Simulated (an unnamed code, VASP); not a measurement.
# TiAs: VASP beside the unnamed code, part 2 of 2

Aim: how closely do two programs agree when they are given the same cell, functional and k mesh?

VASP 6.6.1 and the unnamed code.

So far: Starting point; VASP: relaxation of cell and atoms, LDA.

The database entry behind the starting cell differs from later determinations by our own check (an axis about 2.0 % long against later determinations), so it need not match the best structure at ambient conditions.

## Step 3: unnamed code: relaxation of cell and atoms, LDA

Level of this step: the unnamed code beside VASP: Kohn-Sham DFT, plane waves, LDA (unnamed code).

The unnamed code runs on its default PAW (the set named soft_2) files.

The same cell, functional (in two slightly different forms), mesh and smearing now go to the unnamed code, which takes its cutoff from its data sets.

input.yaml

```yaml
crystal:
  lattice:
    - [3.5670068903, 0.0, 0.0]
    - [-1.7835034451, 3.0891185824, 0.0]
    - [0.0, 0.0, 11.8722104185]
  atoms:
    - { symbol: As, position: [0.6666666667, 0.3333333333, 0.25] }
    - { symbol: As, position: [0.3333333333, 0.6666666667, 0.75] }
    - { symbol: As, position: [0.0, 0.0, 0.5] }
    - { symbol: As, position: [0.0, 0.0, 0.0] }
    - { symbol: Ti, position: [0.6666666667, 0.3333333333, 0.8828775279] }
    - { symbol: Ti, position: [0.3333333333, 0.6666666667, 0.3828775279] }
    - { symbol: Ti, position: [0.6666666667, 0.3333333333, 0.6171224721] }
    - { symbol: Ti, position: [0.3333333333, 0.6666666667, 0.1171224721] }
hamiltonian:
  xc: lda
  pseudopotentials: { kind: paw }
kpoints:
  mp_grid: { grid: [11, 11, 3] }
scf:
  occupations: { method: methfessel_paxton, width: 0.2 }
relax:
  f_tol: 0.01
  max_steps: 60
  cell: { stress_tol: 0.05 }
output:
  forces: true
  stress: true
  write_density: true
  write_potential: true
  elf: true
  volumetric_format: npy
```

On the command line:

```bash
> dft run input.yaml --threads 4 --pin off --max-ram 9216MiB --backend cpu --events-out ev --progress --plain --runs-dir out
```

Numbers of over 12 decimals in the logs are rounded to 6 here.

Output:

```text
Engine: dft, aarch64-unknown-linux-gnu
Pseudopotentials: kind: paw
Pseudopotential: As, paw, valence charge 15, recommended cutoff 420 eV (normal), As.paw
Pseudopotential: Ti, paw, valence charge 12, recommended cutoff 420 eV (normal), Ti.paw
Functional definition: SPW92
  exchange = slater_x
  correlation = pw_c
Crystal: 8 atoms, lattice volume = 130.819 Å³
Basis set: ecut = 420 eV, 2541 PW (Γ)
Bands: 65, of which v1, the nominal top of the filled ones, is band 54 counted from 1 (53 counted from 0)
Symmetry: 24 space group operations
Space group: P63/mmc (ITA 194), of the structure as read, at distance tolerance 5.1e-5 Å
k-points: 32 of 363
Non-local potential: As, projectors of the file, l = 0: 2, l = 1: 2, l = 2: 3, l = 3: 1
Non-local potential: Ti, projectors of the file, l = 0: 3, l = 1: 2, l = 2: 3, l = 3: 1
PAW form: soft (Blöchl's): semilocal exchange-correlation on the pseudo side does not see the compensation charge
PAW frozen core: As, regenerated for the run's functional, and the local potential with it (the file was generated under x = pbe(κ = 0.804, μ = 0.219515), c = pbe(β = 0.066725))
PAW frozen core: Ti, regenerated for the run's functional, and the local potential with it (the file was generated under x = pbe(κ = 0.804, μ = 0.219515), c = pbe(β = 0.066725))
PAW one-centre angular grid: As, 590 points (default); XC on 64 Gauss nodes
PAW one-centre angular grid: Ti, 590 points (default); XC on 64 Gauss nodes
Initial density: superposition of atomic densities (neutral atoms: chi_scale 0, normalization atom), corrected by the library's trained network
Initial wavefunctions: pseudopotential atomic-orbital guess
Functional: x = slater, c = lda
SCF iter   1: F=—  HF=-28904.152596 eV  |F-HF|=—  |Δ(HF+E_count)|=         —  Δρ=6.36e-3  dr2=3.26e-2  ethr=1.77e-3  ⟨swp⟩=5.2  Hψ=7024  notcnv=0
preconditioner: auto → Kerker (q_TF=auto, 2.643 Å⁻¹)  [metal: Δε(μ)=0.008 eV  Ē_g=6.250 eV  σ=0.200 eV  W_gap=0.03  n_scr=50 (ndim 8)  ℏωp=19.5 eV  f_vac=0.000  D(μ)=2.51/eV (n_scr^D=6)]
SCF iter   2: F=—  HF=-28904.143803 eV  |F-HF|=—  |Δ(HF+E_count)|=   8.79e-3  S|Δr|=    0.00e0  Δρ=3.02e-3  dr2=6.59e-3  ethr=3.02e-5  ⟨swp⟩=2.0  Hψ=2512  notcnv=0
SCF iter   3: F=—  HF=-28904.142826 eV  |F-HF|=—  |Δ(HF+E_count)|=   9.77e-4  S|Δr|=    0.00e0  Δρ=8.45e-4  dr2=7.79e-4  ethr=6.10e-6  ⟨swp⟩=2.0  Hψ=2452  notcnv=0
SCF iter   4: F=—  HF=-28904.142673 eV  |F-HF|=—  |Δ(HF+E_count)|=   1.53e-4  S|Δr|=    0.00e0  Δρ=1.39e-4  dr2=3.57e-5  ethr=7.21e-7  ⟨swp⟩=2.0  Hψ=2456  notcnv=0
SCF iter   5: F=—  HF=-28904.142647 eV  |F-HF|=—  |Δ(HF+E_count)|=   2.62e-5  S|Δr|=    0.00e0  Δρ=5.73e-5  dr2=5.73e-6  ethr=3.31e-8  ⟨swp⟩=2.0  Hψ=3609  notcnv=0
SCF iter   6: F=—  HF=-28904.142641 eV  |F-HF|=—  |Δ(HF+E_count)|=   5.79e-6  S|Δr|=    0.00e0  Δρ=2.97e-5  dr2=1.16e-6  ethr=5.31e-9  ⟨swp⟩=2.0  Hψ=3600  notcnv=0
SCF iter   7: F=-28904.142641 eV  HF=-28904.142641 eV  |F-HF|=1.46e-8  |Δ(HF+E_count)|=   2.52e-9  S|Δr|=    0.00e0  Δρ=4.44e-6  dr2=3.38e-8  ethr=9.26e-11  ⟨swp⟩=5.7  Hψ=11889  notcnv=0
SCF 1 converged in 7 iterations: F = -28904.142641 eV  dr2 = 3.38e-8
  greatest PAW one-centre occupation: 0.999 electrons in one spin orbital (limit 2), on the As atom at site 3 (counted from 0), in its partial waves of l = 2
relax step   1: F+E_penalty+E_count = -28904.14264072 eV  Δ(F+E_penalty+E_count) = +0.000e0 eV  max|allowed force component| = 2.221e-2 eV/Å  Δτ_max = 0.0000 Å  P = -0.308 GPa  Ω = 130.819 Å³  (7 SCF iters, dr2 threshold 1.00e-7 eV, accepted)
[...]
relax step   2: F+E_penalty+E_count = -28904.14306637 eV  Δ(F+E_penalty+E_count) = -4.256e-4 eV  max|allowed force component| = 3.188e-3 eV/Å  Δτ_max = 0.0014 Å  P = +0.055 GPa  Ω = 130.495 Å³  energy of the carried Pulay correction = +8.828e-5 eV  (5 SCF iters, dr2 threshold 4.07e-7 eV, accepted)
[...]
relax step   3: F+E_penalty+E_count = -28904.14309872 eV  Δ(F+E_penalty+E_count) = -3.235e-5 eV  max|allowed force component| = 6.242e-4 eV/Å  Δτ_max = 0.0001 Å  P = +0.001 GPa  Ω = 130.539 Å³  energy of the carried Pulay correction = +7.652e-5 eV  (4 SCF iters, dr2 threshold 4.87e-8 eV, accepted)
[...]
relax step   4: F+E_penalty+E_count = -28904.14302273 eV  Δ(F+E_penalty+E_count) = +7.599e-5 eV  max|allowed force component| = 7.098e-4 eV/Å  Δτ_max = 0.0000 Å  P = -0.000 GPa  Ω = 130.539 Å³  stress off target by 2.48e-3 GPa  SCF on the basis re-selected at this cell (its energy is not comparable with the rows above)  (6 SCF iters)
basis re-selected at this cell: Δ(F+E_penalty+E_count) = +7.599e-5 eV, ΔP = -0.001 GPa vs the last step (what re-selecting the basis moved, of the pressure what is left beyond the Pulay correction that the steps carried, after the strain that the cell walked since its last selection, with what the two solves' SCF thresholds leave and, on support functions, any second-order correction that the steps lacked; it is no m [...]
SCF converged after 6 iterations
Stability not checked: this state was not tested for a lower state beside it, because cold or Methfessel-Paxton smearing, or corrected tetrahedra, fill the levels in a way that the test cannot read (fill_not_monotonic; see scf.lower_state_search)
Free energy (F): -28904.143023 eV
Harris-Foulkes:  -28904.143023 eV  (|F-HF|=3.64e-12)
Internal energy: -28904.154350 eV  (E = F + TS)
E sigma→0 (E₀):  -28904.145855 eV
Entropy (-TS):   0.011327 eV (1.416 meV/atom)
Fermi energy:    14.367888 eV
--- Per-component energies (eV) ---
  E_band       = -1297.510896
  E_kinetic    = 1523.022929
  E_local      = -8993.652112  (includes V_loc(G=0)·N_el)
  E_nonlocal   = -2611.292413
  E_hartree    = 4693.101634
  E_xc         = -713.177993
  E_vxc        = -818.925560  (∫ρ·V_xc dr)
  E_paw        = -11013.595489  (= ΣΔE_a)
  E_vpaw       = 217.132672  (= ΣTr[D̂ρ^β])
  E_aug_tail   = 0.000434  (compensation charges beyond the density's cutoff)
  E_ewald      = -11798.166063
  E_core_change = 9.604722  (= ΣΔE_core)
  E_smearing   = 0.011327  (= −TS)
  E_closure    = 0.000000  (closes the sum)
  Σ components = -28904.143023   (vs F -28904.143023, Δ=0.00e0)
--- Forces (eV/Å), atoms counted from 1 ---
  atom   1  As     0.00000000     0.00000000    -0.00000000
  atom   2  As    -0.00000000    -0.00000000     0.00000000
  atom   3  As    -0.00000000     0.00000000     0.00000000
  atom   4  As     0.00000000     0.00000000     0.00000000
  atom   5  Ti     0.00000000     0.00000000    -0.00070983
  atom   6  Ti    -0.00000000    -0.00000000    -0.00070983
  atom   7  Ti     0.00000000     0.00000000     0.00070983
  atom   8  Ti    -0.00000000    -0.00000000     0.00070983
  max |Σ_I F_I| component: 9.25e-18 eV/Å
--- Stress (GPa, compression-positive) ---
        0.000860       0.000000      -0.000000
        0.000000       0.000860      -0.000000
       -0.000000      -0.000000      -0.002480
  P = ⅓ Tr σ = -0.0003 GPa (-0.003 kbar)
--- Band table (eV; the first three rows and the last of 32) ---
  k-point 0: bands = [... 50 lower, 14.0658, 14.0658, 14.1748, 14.1748, 14.7951, 14.7951, 14.8942, 14.8942, ... 7 higher]
  k-point 1: bands = [... 50 lower, 13.7696, 13.7696, 14.1386, 14.1386, 14.3596, 14.3596, 15.0788, 15.2149, ... 7 higher]
  k-point 2: bands = [... 50 lower, 13.6275, 13.7072, 13.7647, 14.2681, 14.4311, 14.7583, 14.8287, 14.8676, ... 7 higher]
  k-point 31: bands = [... 50 lower, 11.5243, 11.5660, 14.3721, 14.6103, 14.9715, 15.1439, 15.2194, 15.3911, ... 7 higher]
--- Relaxed structure (3 steps of the walk, 3 accepted, 1 SCFs on fresh bases) ---
  F+E_penalty+E_count = -28904.14302273 eV   max|allowed force component| = 7.098e-4 eV/Å   (the final SCF, on the basis selected at the relaxed cell)
  cell:  # Å, volume = 130.5385 Å³
    - [3.565814, -2.8857913540907143e-11, 0.0]
    - [-1.782907, 3.088086, 0.0]
    - [0.0, 0.0, 11.854700]
  atoms:
    - { symbol: As, position: [0.666667, 0.333333, 0.250000] }
    - { symbol: As, position: [0.333333, 0.666667, 0.750000] }
    - { symbol: As, position: [0, 0, 0.500000] }
    - { symbol: As, position: [0, 0, 0] }
    - { symbol: Ti, position: [0.666667, 0.333333, 0.883006] }
    - { symbol: Ti, position: [0.333333, 0.666667, 0.383006] }
    - { symbol: Ti, position: [0.666667, 0.333333, 0.616994] }
    - { symbol: Ti, position: [0.333333, 0.666667, 0.116994] }
```

Wall time 16 s (4 threads of Arm Neoverse V1, shared host); peak memory 0.64 GiB.

## Step 4: Side by side

Known differences besides the PAW data sets themselves: the two LDA forms differ slightly; both relaxations stop at a tolerance, which leaves soft axes loose, and VASP keeps its plane-wave basis; the data sets hold 108 valence electrons in the unnamed code (default PAW (the set named soft_2) files) and 68 in VASP; the cutoff is 420 eV in the unnamed code and 350 eV in VASP; the unnamed code makes its cores anew for this functional, VASP keeps those of its LDA data sets; the unnamed code adds a Pulay correction to the stress that steers its cell, VASP none. Total energies have different zeros and are not compared.

Compared:

```
                                         quantity  unnamed   VASP  difference
                                      volume (Å³)  130.54  130.80     -0.20 %
edge a after relaxation, in the typed setting (Å)   3.566   3.567     -0.04 %
edge c after relaxation, in the typed setting (Å)  11.855  11.868     -0.11 %
```

The walks stopped with 0.00 GPa left in the unnamed code and 0.00 GPa in VASP; each walk ends within a tolerance, so the volume difference is uncertain by about these residues over the bulk modulus, most in soft cells.

## Step 5: Results

```yaml
difference_in_volume_relaxation_of_cell_and_atoms_lda: -0.20 %
```

What this shows: The difference in volume is -0.20 % (relaxation of cell and atoms, LDA), within the 1.2 % picked in this series as the mark of a large difference, as far as the stopping tolerances let one tell. How closely two codes agree says nothing of how well the functional describes the real material.

[Lines on the potential files, build, host, timing and source positions are cut from VASP's logs without a mark.]

[Logs are printed without paths, hosts, clocks, repeated set-up lines and the standing remarks that a program may print on its own settings, such as how far it seeks lower states.]

[Hosts, paths, dates, database ids (printed as entryN), source tags and the programs' standing remarks are cut or masked in the printed files.]
